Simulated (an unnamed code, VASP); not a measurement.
## Cross-check of CaCdTeS between VASP and the unnamed code

Wanted: the spread between two codes on one cell, functional and k mesh. The cell is invented: As first built, before any earlier steps moved the atoms: it takes the Cd2SeS structure with some of its atoms replaced by other elements, volume scaled by an estimate. It may not be a known or stable phase. The cell comes out of the VASP series on this material, whose earlier steps may have relaxed, scaled or displaced it; both programs get it as it stands.

Method: plane waves, with VASP 6.6.1 beside it; single point at PBEsol and band structure at PBEsol, in the unnamed code.

### 1. The starting structure

It takes space group Cm (No. 8, monoclinic). The conventional cell has a = 8.065 Å, b = 4.660 Å, c = 6.591 Å, α = 90.00°, β = 90.08°, γ = 90.00°. Te has 3 Cd at 2.82 Å and 2 Ca at 3.21 to 3.38 Å nearest. Cd has 1 S at 2.54 Å and 3 Te at 2.82 Å nearest. Nearest to Ca lie 3 S at 2.69 Å and 2 Te at 3.21 to 3.38 Å. Nearest to S lie 1 Cd at 2.54 Å and 3 Ca at 2.69 Å. As first built, before any earlier steps moved the atoms: sites of the Cd2SeS structure (space group 156) filled with other elements, volume scaled by an estimate. Farther neighbours and most contacts between anions are not listed.

Structure file:

```cif
data_structure
_symmetry_space_group_name_H-M 'Cm'
_symmetry_Int_Tables_number 8
_cell_length_a 8.0646
_cell_length_b 4.6605
_cell_length_c 6.5915
_cell_angle_alpha 90.000
_cell_angle_beta 90.079
_cell_angle_gamma 90.000
_cell_volume 247.74
loop_
_atom_site_label
_atom_site_type_symbol
_atom_site_symmetry_multiplicity
_atom_site_Wyckoff_symbol
_atom_site_fract_x
_atom_site_fract_y
_atom_site_fract_z
_atom_site_occupancy
Te1 Te 2 a 0.33142 0.00000 0.60287 1
Cd1 Cd 2 a 0.99784 0.00000 0.47255 1
Ca1 Ca 2 a 0.33066 0.00000 0.08937 1
S1 S 2 a 0.99719 0.00000 0.08752 1
```

### 2. The unnamed code: single point, PBEsol

The unnamed code runs on its default PAW (the set named soft_2) files.

A single point gives forces, pressure and levels at one fixed geometry, so differences don't come from the geometry; what else differs is listed under the comparison.

File input.yaml:

```yaml
crystal:
  lattice:
    - [4.03229347, -2.33024707, 0.0]
    - [4.03229347, 2.33024707, 0.0]
    - [-0.00910793, 0.0, 6.59148404]
  atoms:
    - { symbol: Te, position: [0.33142295, 0.33142295, 0.602867642] }
    - { symbol: Cd, position: [0.997838675, 0.997838675, 0.472547017] }
    - { symbol: Ca, position: [0.330657779, 0.330657779, 0.089366744] }
    - { symbol: S, position: [0.99718975, 0.99718975, 0.087516596] }
hamiltonian:
  xc: pbesol
  pseudopotentials: { kind: paw }
kpoints:
  mp_grid: { grid: [6, 6, 4] }
scf:
  occupations: { method: gaussian, width: 0.05 }
  n_extra_bands: 5
output:
  forces: true
  stress: true
  eigenvalues: true
```

On the command line:

```console
> dft run input.yaml --threads 2 --pin off --max-ram 4608MiB --backend cpu --events-out ev --progress --plain --runs-dir out
```

Numbers of over 12 decimals in the logs are rounded to 6 here.

Output:

```text
scf.n_extra_bands = 5 over 26 filled bands (N_el = 52.0): the run solves 31 bands
Engine: dft, aarch64-unknown-linux-gnu
Pseudopotentials: kind: paw
Pseudopotential: Te, paw, valence charge 16, recommended cutoff 420 eV (normal), Te.paw
Pseudopotential: Cd, paw, valence charge 20, recommended cutoff 420 eV (normal), Cd.paw
Pseudopotential: Ca, paw, valence charge 10, recommended cutoff 420 eV (normal), Ca.paw
Pseudopotential: S, paw, valence charge 6, recommended cutoff 420 eV (normal), S.paw
Functional definition: PBEsol
  exchange = pbesol_x
  correlation = pbesol_c
Crystal: 4 atoms, lattice volume = 123.870 Å³
Basis set: ecut = 420 eV, 2451 PW (Γ), exchange–correlation on 64×64×90 points (8 copies of the dense FFT grid, shifted against one another)
Bands: 31, of which v1, the nominal top of the filled ones, is band 26 counted from 1 (25 counted from 0)
Symmetry: 2 space group operations
Space group: Cm (ITA 8), of the structure as read, at distance tolerance 5.0e-5 Å
k-points: 47 of 144 (time reversal used)
Non-local potential: Te, projectors of the file, l = 0: 2, l = 1: 2, l = 2: 2, l = 3: 2
Non-local potential: Cd, projectors of the file, l = 0: 3, l = 1: 2, l = 2: 2, l = 3: 1
Non-local potential: Ca, projectors of the file, l = 0: 3, l = 1: 2, l = 2: 2
Non-local potential: S, projectors of the file, l = 0: 2, l = 1: 2, l = 2: 2
PAW form: soft (Blöchl's): semilocal exchange-correlation on the pseudo side does not see the compensation charge
PAW frozen core: Te, regenerated for the run's functional, and the local potential with it (the file was generated under x = pbe(κ = 0.804, μ = 0.219515), c = pbe(β = 0.066725))
PAW frozen core: Cd, regenerated for the run's functional, and the local potential with it (the file was generated under x = pbe(κ = 0.804, μ = 0.219515), c = pbe(β = 0.066725))
PAW frozen core: Ca, regenerated for the run's functional, and the local potential with it (the file was generated under x = pbe(κ = 0.804, μ = 0.219515), c = pbe(β = 0.066725))
PAW frozen core: S, regenerated for the run's functional, and the local potential with it (the file was generated under x = pbe(κ = 0.804, μ = 0.219515), c = pbe(β = 0.066725))
PAW one-centre angular grid: Te, 590 points (default); XC on 64 Gauss nodes
PAW one-centre angular grid: Cd, 590 points (default); XC on 64 Gauss nodes
PAW one-centre angular grid: Ca, 110 points (default); XC on 64 Gauss nodes
PAW one-centre angular grid: S, 110 points (default); XC on 64 Gauss nodes
Initial density: superposition of atomic densities (neutral atoms: chi_scale 0, normalization atom), corrected by the library's trained network
Initial wavefunctions: pseudopotential atomic-orbital guess
Functional: x = pbesol(κ = 0.804, μ = 0.123457), c = pbesol(β = 0.046)
SCF iter   1: F=—  HF=-17768.758046 eV  |F-HF|=—  |Δ(HF+E_count)|=         —  Δρ=3.43e-3  dr2=2.28e-2  ethr=1.77e-3  ⟨swp⟩=8.4  Hψ=7150  notcnv=0
preconditioner: auto → Resta (q_TF=auto, 2.361 Å⁻¹)  ε∞=4.2  [insulator: Δε(μ)=1.317 eV  Ē_g=9.484 eV  σ=0.050 eV  W_gap=1.00  n_scr=22 (ndim 8)  ℏωp=17.0 eV  f_vac=0.137  D(μ)=0.00/eV (n_scr^D=0)  ε∞_Penn≈4.2]
SCF iter   2: F=—  HF=-17768.752615 eV  |F-HF|=—  |Δ(HF+E_count)|=   5.43e-3  Δρ=1.53e-3  dr2=5.55e-3  ethr=4.39e-5  ⟨swp⟩=2.0  Hψ=2494  notcnv=0  defer=34
SCF iter   3: F=—  HF=-17768.751684 eV  |F-HF|=—  |Δ(HF+E_count)|=   9.31e-4  Δρ=3.83e-4  dr2=3.50e-4  ethr=1.07e-5  ⟨swp⟩=2.0  Hψ=2004  notcnv=0  defer=34
SCF iter   4: F=—  HF=-17768.751816 eV  |F-HF|=—  |Δ(HF+E_count)|=   1.31e-4  Δρ=1.85e-4  dr2=8.06e-5  ethr=6.73e-7  ⟨swp⟩=2.0  Hψ=2115  notcnv=0  defer=34
SCF iter   5: F=—  HF=-17768.751870 eV  |F-HF|=—  |Δ(HF+E_count)|=   5.45e-5  Δρ=6.77e-5  dr2=1.04e-5  ethr=1.55e-7  ⟨swp⟩=2.0  Hψ=2024  notcnv=0  defer=34
SCF iter   6: F=—  HF=-17768.751883 eV  |F-HF|=—  |Δ(HF+E_count)|=   1.28e-5  Δρ=2.35e-5  dr2=9.07e-7  ethr=2.01e-8  ⟨swp⟩=2.0  Hψ=2042  notcnv=0  defer=34
SCF iter   7: F=—  HF=-17768.751884 eV  |F-HF|=—  |Δ(HF+E_count)|=   1.30e-6  Δρ=9.63e-6  dr2=1.48e-7  ethr=1.74e-9  ⟨swp⟩=2.0  Hψ=2253  notcnv=0  defer=34
SCF iter   8: F=-17768.751884 eV  HF=-17768.751884 eV  |F-HF|=1.06e-8  |Δ(HF+E_count)|=   8.11e-8  Δρ=2.16e-6  dr2=7.02e-9  ethr=1.92e-10  ⟨swp⟩=10.2  Hψ=6469  notcnv=0
SCF 1 converged in 8 iterations: F = -17768.751884 eV  dr2 = 7.02e-9
  greatest PAW one-centre occupation: 1.000 electrons in one spin orbital (limit 2), on the Cd atom at site 1 (counted from 0), in its partial waves of l = 0
SCF converged after 8 iterations
Free energy (F): -17768.751884 eV
Harris-Foulkes:  -17768.751884 eV  (|F-HF|=1.06e-8)
Internal energy: -17768.751884 eV  (E = F + TS)
E sigma→0 (E₀):  -17768.751884 eV
Fermi energy:    6.622910 eV
--- Per-component energies (eV) ---
  E_band       = -974.864267
  E_kinetic    = 1071.320454
  E_local      = -7108.669218  (includes V_loc(G=0)·N_el)
  E_nonlocal   = -177.931141
  E_hartree    = 3407.245673
  E_xc         = -531.405166
  E_vxc        = -583.725578  (∫ρ·V_xc dr)
  E_paw        = -10019.944895  (= ΣΔE_a)
  E_vpaw       = -990.350169  (= ΣTr[D̂ρ^β])
  E_aug_tail   = -0.000168  (compensation charges beyond the density's cutoff)
  E_ewald      = -4410.264942
  E_core_change = 0.897519  (= ΣΔE_core)
  E_smearing   = -0.000000  (= −TS)
  E_closure    = 0.000000  (closes the sum)
  Σ components = -17768.751884   (vs F -17768.751884, Δ=0.00e0)
--- Forces (eV/Å), atoms counted from 1 ---
  atom   1  Te    -0.00031049     0.00000000    -0.02501445
  atom   2  Cd    -0.00121473    -0.00000000    -0.01687790
  atom   3  Ca     0.00126723     0.00000000    -0.00142938
  atom   4  S      0.00025769    -0.00000000     0.04331736
  max |Σ_I F_I| component: 4.37e-6 eV/Å
--- Stress (GPa, compression-positive) ---
       -0.025492       0.000000       0.005516
        0.000000      -0.040566      -0.000000
        0.005516      -0.000000      -0.071759
  P = ⅓ Tr σ = -0.0459 GPa (-0.459 kbar)
--- Band table (eV; the first three rows and the last of 47) ---
  k-point 0: bands = [... 22 lower, 4.1182, 5.7957, 5.7972, 5.9479, 7.2979, 9.0277, 10.0911, 10.0964, ... 1 higher]
  k-point 1: bands = [... 22 lower, 4.1504, 5.1427, 5.7240, 5.7272, 7.7546, 9.6554, 10.3339, 10.3364, ... 1 higher]
  k-point 2: bands = [... 22 lower, 4.1846, 4.4612, 5.6520, 5.6569, 8.1232, 9.9110, 10.6642, 10.6691, ... 1 higher]
  k-point 46: bands = [... 22 lower, 4.3730, 4.5851, 4.8126, 4.9600, 8.5450, 9.0493, 10.4010, 10.5103, ... 1 higher]
```

Elapsed: 16 s, on 2 threads of Arm Neoverse N1, shared host; peak memory 0.45 GiB.

In the SCF lines HF is the Harris–Foulkes energy and dr2 the Hartree energy of the density residual, in eV; the loop may stop once dr2 is under the threshold and the program's other checks hold. Hψ counts applications of the Hamiltonian.

The run ends at a pressure of -0.05 GPa, with forces up to 0.043 eV/Å.

### 3. VASP: single point, PBEsol

The same cell, functional, mesh and smearing now go to VASP, with its own data sets and cutoff.

Lines of VASP's logs that name or quote its potential files are left out.

File INCAR:

```
SYSTEM = CaCdTeS
PREC = Accurate
ENCUT = 400
EDIFF = 1E-06
NELM = 100
ISMEAR = 0
SIGMA = 0.05
LREAL = .FALSE.
ALGO = Normal
GGA = PS
NBANDS = 23
LORBIT = 11
LWAVE = .FALSE.
LCHARG = .TRUE.
ISIF = 2
LELF = .TRUE.
LVHAR = .TRUE.
```

File POSCAR:

```
CaCdTeS
1.0
    4.0322934700     -2.3302470700      0.0000000000
    4.0322934700      2.3302470700      0.0000000000
   -0.0091079300      0.0000000000      6.5914840400
Te Cd Ca S
1 1 1 1
Direct
    0.3314229500      0.3314229500      0.6028676420
    0.9978386750      0.9978386750      0.4725470170
    0.3306577790      0.3306577790      0.0893667440
    0.9971897500      0.9971897500      0.0875165960
```

File KPOINTS:

```
Automatic mesh
0
Gamma
6 6 4
0 0 0
```

PAW data sets: Te, Cd, Ca_sv and S (PBE family, release 64).

On the command line:

```console
> mpirun -np 2 vasp_std
```

Output:

```text
[banner, memory and clock lines left out]
running    2 mpi-ranks, on    1 nodes
 distrk:  each k-point on    2 cores,    1 groups
 distr:  one band on    1 cores,    2 groups

 POSCAR found type information on POSCAR TeCdCaS
 POSCAR found :  4 types and       4 ions
|                                                                             |
|               ----> ADVICE to this user running VASP <----                  |
|                                                                             |
|     You enforced a specific xc type in the INCAR file but a different       |
|     [... a line on the potential file left out ...]
|     I HOPE YOU KNOW WHAT YOU ARE DOING!                                     |
|                                                                             |

 LDA part: xc-table for (Slater+PW92), standard interpolation
|                                                                             |
|           W    W    AA    RRRRR   N    N  II  N    N   GGGG   !!!           |
|           W    W   A  A   R    R  NN   N  II  NN   N  G    G  !!!           |
|           W    W  A    A  R    R  N N  N  II  N N  N  G       !!!           |
|           W WW W  AAAAAA  RRRRR   N  N N  II  N  N N  G  GGG   !            |
|           WW  WW  A    A  R   R   N   NN  II  N   NN  G    G                |
|           W    W  A    A  R    R  N    N  II  N    N   GGGG   !!!           |
|                                                                             |
|     The number of bands has been changed from the values supplied in        |
|     The orbitals not found in the WAVECAR file will be initialized with     |
|     random numbers, which is usually adequate. For correlated               |
|     calculations, however, you should redo the groundstate calculation.     |
|     I found NBANDS = 23. Now, NBANDS = 24.                                  |
|                                                                             |

 POSCAR, INCAR and KPOINTS ok, starting setup
 FFT: planning ... GRIDC
 FFT: planning ... GRID_SOFT
 FFT: planning ... GRID
 WAVECAR not read
 entering main loop
       N       E                     dE             d eps       ncg     rms          rms(c)
DAV:   1     0.206201043404E+03    0.20620E+03   -0.13471E+04  2256   0.102E+03
DAV:   2    -0.404797637098E+01   -0.21025E+03   -0.20339E+03  2680   0.291E+02
DAV:   3    -0.163304522733E+02   -0.12282E+02   -0.12216E+02  3736   0.644E+01
DAV:   4    -0.168175946219E+02   -0.48714E+00   -0.48602E+00  3176   0.928E+00
DAV:   5    -0.168316023940E+02   -0.14008E-01   -0.14007E-01  3376   0.131E+00    0.755E+00
DAV:   6    -0.158487977915E+02    0.98280E+00   -0.19697E+00  3320   0.122E+01    0.605E+00
DAV:   7    -0.157585493681E+02    0.90248E-01   -0.85000E-01  3000   0.483E+00    0.317E+00
DAV:   8    -0.157553428479E+02    0.32065E-02   -0.14146E-01  2952   0.305E+00    0.599E-01
DAV:   9    -0.157535298254E+02    0.18130E-02   -0.19665E-02  2864   0.137E+00    0.232E-01
DAV:  10    -0.157543097089E+02   -0.77988E-03   -0.30360E-03  2952   0.368E-01    0.151E-01
DAV:  11    -0.157546898441E+02   -0.38014E-03   -0.74547E-04  2816   0.151E-01    0.554E-02
DAV:  12    -0.157546999954E+02   -0.10151E-04   -0.16255E-04  2928   0.913E-02    0.199E-02
DAV:  13    -0.157547230612E+02   -0.23066E-04   -0.43563E-05  2480   0.296E-02    0.900E-03
DAV:  14    -0.157547235451E+02   -0.48393E-06   -0.15888E-06  2432   0.105E-02
   1 F= -.15754724E+02 E0= -.15754724E+02  d E =-.254291E-22
```

Parts of OUTCAR (step 3):

```text
ion  position               nearest neighbor table
   1  0.331  0.331  0.603-   2 2.82   2 2.82   2 2.82   3 3.21   3 3.38
   2  0.998  0.998  0.473-   4 2.54   1 2.82   1 2.82   1 2.82
   3  0.331  0.331  0.089-   4 2.69   4 2.69   4 2.69   1 3.21   1 3.38
   4  0.997  0.997  0.088-   2 2.54   3 2.69   3 2.69   3 2.69

  LATTYP: Found a base centered monoclinic cell.
 ALAT       =     8.0645869400
 B/A-ratio  =     0.5778961991
 C/A-ratio  =     0.8173376246
 COS(beta)  =    -0.0013817710

 Subroutine GETGRP returns: Found  2 space group operations
 (whereof  2 operations were pure point group operations)

The static configuration has the point symmetry C_1h.

 Found     47 irreducible k-points:

   k-points           NKPTS =     47   k-points in BZ     NKDIM =     47   number of bands    NBANDS=     24

   dimension x,y,z NGX =    30 NGY =   30 NGZ =   48
   dimension x,y,z NGXF=    60 NGYF=   60 NGZF=   96

   ENCUT  =  400.0 eV  29.40 Ry    5.42 a.u.   7.59  7.59 10.75*2*pi/ulx,y,z

   NELECT =      34.0000    total number of electrons

 k-points in reciprocal lattice and weights: Automatic mesh
   0.00000000  0.00000000  0.00000000       0.007
   0.16666667 -0.00000000  0.00000000       0.028
   0.33333333 -0.00000000  0.00000000       0.028
   0.50000000 -0.00000000  0.00000000       0.014
   0.16666667  0.16666667  0.00000000       0.014
   0.33333333  0.16666667  0.00000000       0.028
   0.50000000  0.16666667  0.00000000       0.028
  -0.33333333  0.16666667 -0.00000000       0.028
  -0.16666667  0.16666667  0.00000000       0.014
[...]
-0.33333333  0.33333333  0.50000000       0.014
   0.50000000  0.50000000  0.50000000       0.007

 average (electrostatic) potential at core
       1 -91.1493       2 -38.9543       3 -46.6076       4 -88.1107

 E-fermi :   2.2657

 k-point     1 :       0.0000    0.0000    0.0000
  band No.  band energies     occupation
    ...
     13       0.0993      2.00000
     14       0.1022      2.00000
     15       1.7766      2.00000
     16       1.7781      2.00000
     17       1.9360      2.00000
     18       3.2741      0.00000
     19       5.0102      0.00000
     20       6.0740      0.00000
     21       6.0794      0.00000
     22       6.3599      0.00000
    ...

 k-point     2 :       0.1667   -0.0000    0.0000
  band No.  band energies     occupation
    ...
     13      -0.1342      2.00000
     14       0.1302      2.00000
     15       0.6268      2.00000
     16       1.5659      2.00000
     17       1.7065      2.00000
     18       4.3834      0.00000
     19       5.3455      0.00000
     20       5.9507      0.00000
     21       6.0694      0.00000
     22       6.5493      0.00000
    ...

 k-point     3 :       0.3333   -0.0000    0.0000
  band No.  band energies     occupation
    ...
     13      -0.5911      2.00000
     14      -0.0807      2.00000
     15       0.1293      2.00000
     16       1.1714      2.00000
     17       1.2925      2.00000
     18       4.7323      0.00000
     19       5.7270      0.00000
     20       5.7315      0.00000
     21       5.9922      0.00000
     22       6.3103      0.00000
    ...

  Total       -0.0098199     -0.0220687     -0.0324664      0.0000000      0.0000000      0.0046385
  in kB       -0.1270132     -0.2854434     -0.4199301      0.0000000      0.0000000      0.0599958
  external PRESSURE =      -0.2774622 kB  Pullay stress =       0.0000000 kB

  energy-cutoff  :      400.00
  volume of cell :      123.87
      direct lattice vectors                 reciprocal lattice vectors
     4.032293470 -2.330247070  0.000000000     0.123998911 -0.214569522  0.000171338
     4.032293470  2.330247070  0.000000000     0.123998911  0.214569522  0.000171338
    -0.009107930  0.000000000  6.591484040     0.000000000  0.000000000  0.151710904

 POSITION                                       TOTAL-FORCE (eV/Angst)
 -----------------------------------------------------------------------------------
      2.66730      0.00000      3.97379         0.000155      0.000000     -0.004727
      8.04285      0.00000      3.11479        -0.001963      0.000000     -0.002121
      2.66580      0.00000      0.58906         0.001388      0.000000     -0.000611
      8.04113      0.00000      0.57686         0.000420      0.000000      0.007459
 -----------------------------------------------------------------------------------
    total drift:                               -0.001115      0.000000      0.000295

  FREE ENERGIE OF THE ION-ELECTRON SYSTEM (eV)
  ---------------------------------------------------
  free  energy   TOTEN  =       -15.7547235451 eV

  energy  without entropy=      -15.7547235451  energy(sigma->0) =      -15.75472355

 total charge
# of ion       s       p       d       tot
------------------------------------------
    1        1.351   2.065   0.017   3.433
    2        0.460   0.328   9.530  10.317
    3        2.039   5.850   0.255   8.144
    4        1.321   2.428   0.000   3.748
--------------------------------------------------
tot          5.171  10.670   9.802  25.642

[... 3 further parts left out ...]
```

The run ends at a pressure of -0.03 GPa, with forces up to 0.0075 eV/Å.

### 4. Side by side

Known differences besides the PAW data sets themselves: the data sets hold 52 valence electrons in the unnamed code (default PAW (the set named soft_2) files) and 34 in VASP; the cutoff is 420 eV in the unnamed code and 400 eV in VASP; the unnamed code makes its cores anew for this functional, VASP keeps those of its PBE data sets; VASP leaves aspherical gradient terms in its spheres out (LASPH is not set), the unnamed code keeps them. Total energies have different zeros and are not compared.

Compared:

| quantity | unnamed code | VASP | difference |
| --- | --- | --- | --- |
| pressure (GPa) | -0.05 | -0.03 | -0.02 |
| gap on the k mesh (eV) | 1.350 | 1.338 | +0.012 |

At this near-relaxed geometry the largest component of a force difference is 36 meV/Å. The unnamed code's pressure holds a Pulay correction of 0.02 GPa; VASP's holds none.

### 5. Looking for the cause

The difference is large enough to ask for its cause, so further runs change the set-up of one program at a time, as the table lists.

| run | r.m.s. force difference (meV/Å) |
| --- | --- |
| as above | 13 |
| cores kept as stored, as VASP does, whose cores stay as stored | 12 |
| unnamed code's larger PAW set (cutoff 620 eV) | 12 |

Wall times of the further runs, in the table's order: the unnamed code 16 s and the unnamed code 34 s, on 2 threads of Arm Neoverse N1, shared host.

[end of part 1 of 2]

[Lines on the potential files, build, host, timing and source positions are cut from VASP's logs without a mark.]

[Logs are printed without paths, hosts, clocks, repeated set-up lines and the standing remarks that a program may print on its own settings, such as how far it seeks lower states.]

[Hosts, paths, dates, database ids (printed as entryN), source tags and the programs' standing remarks are cut or masked in the printed files.]
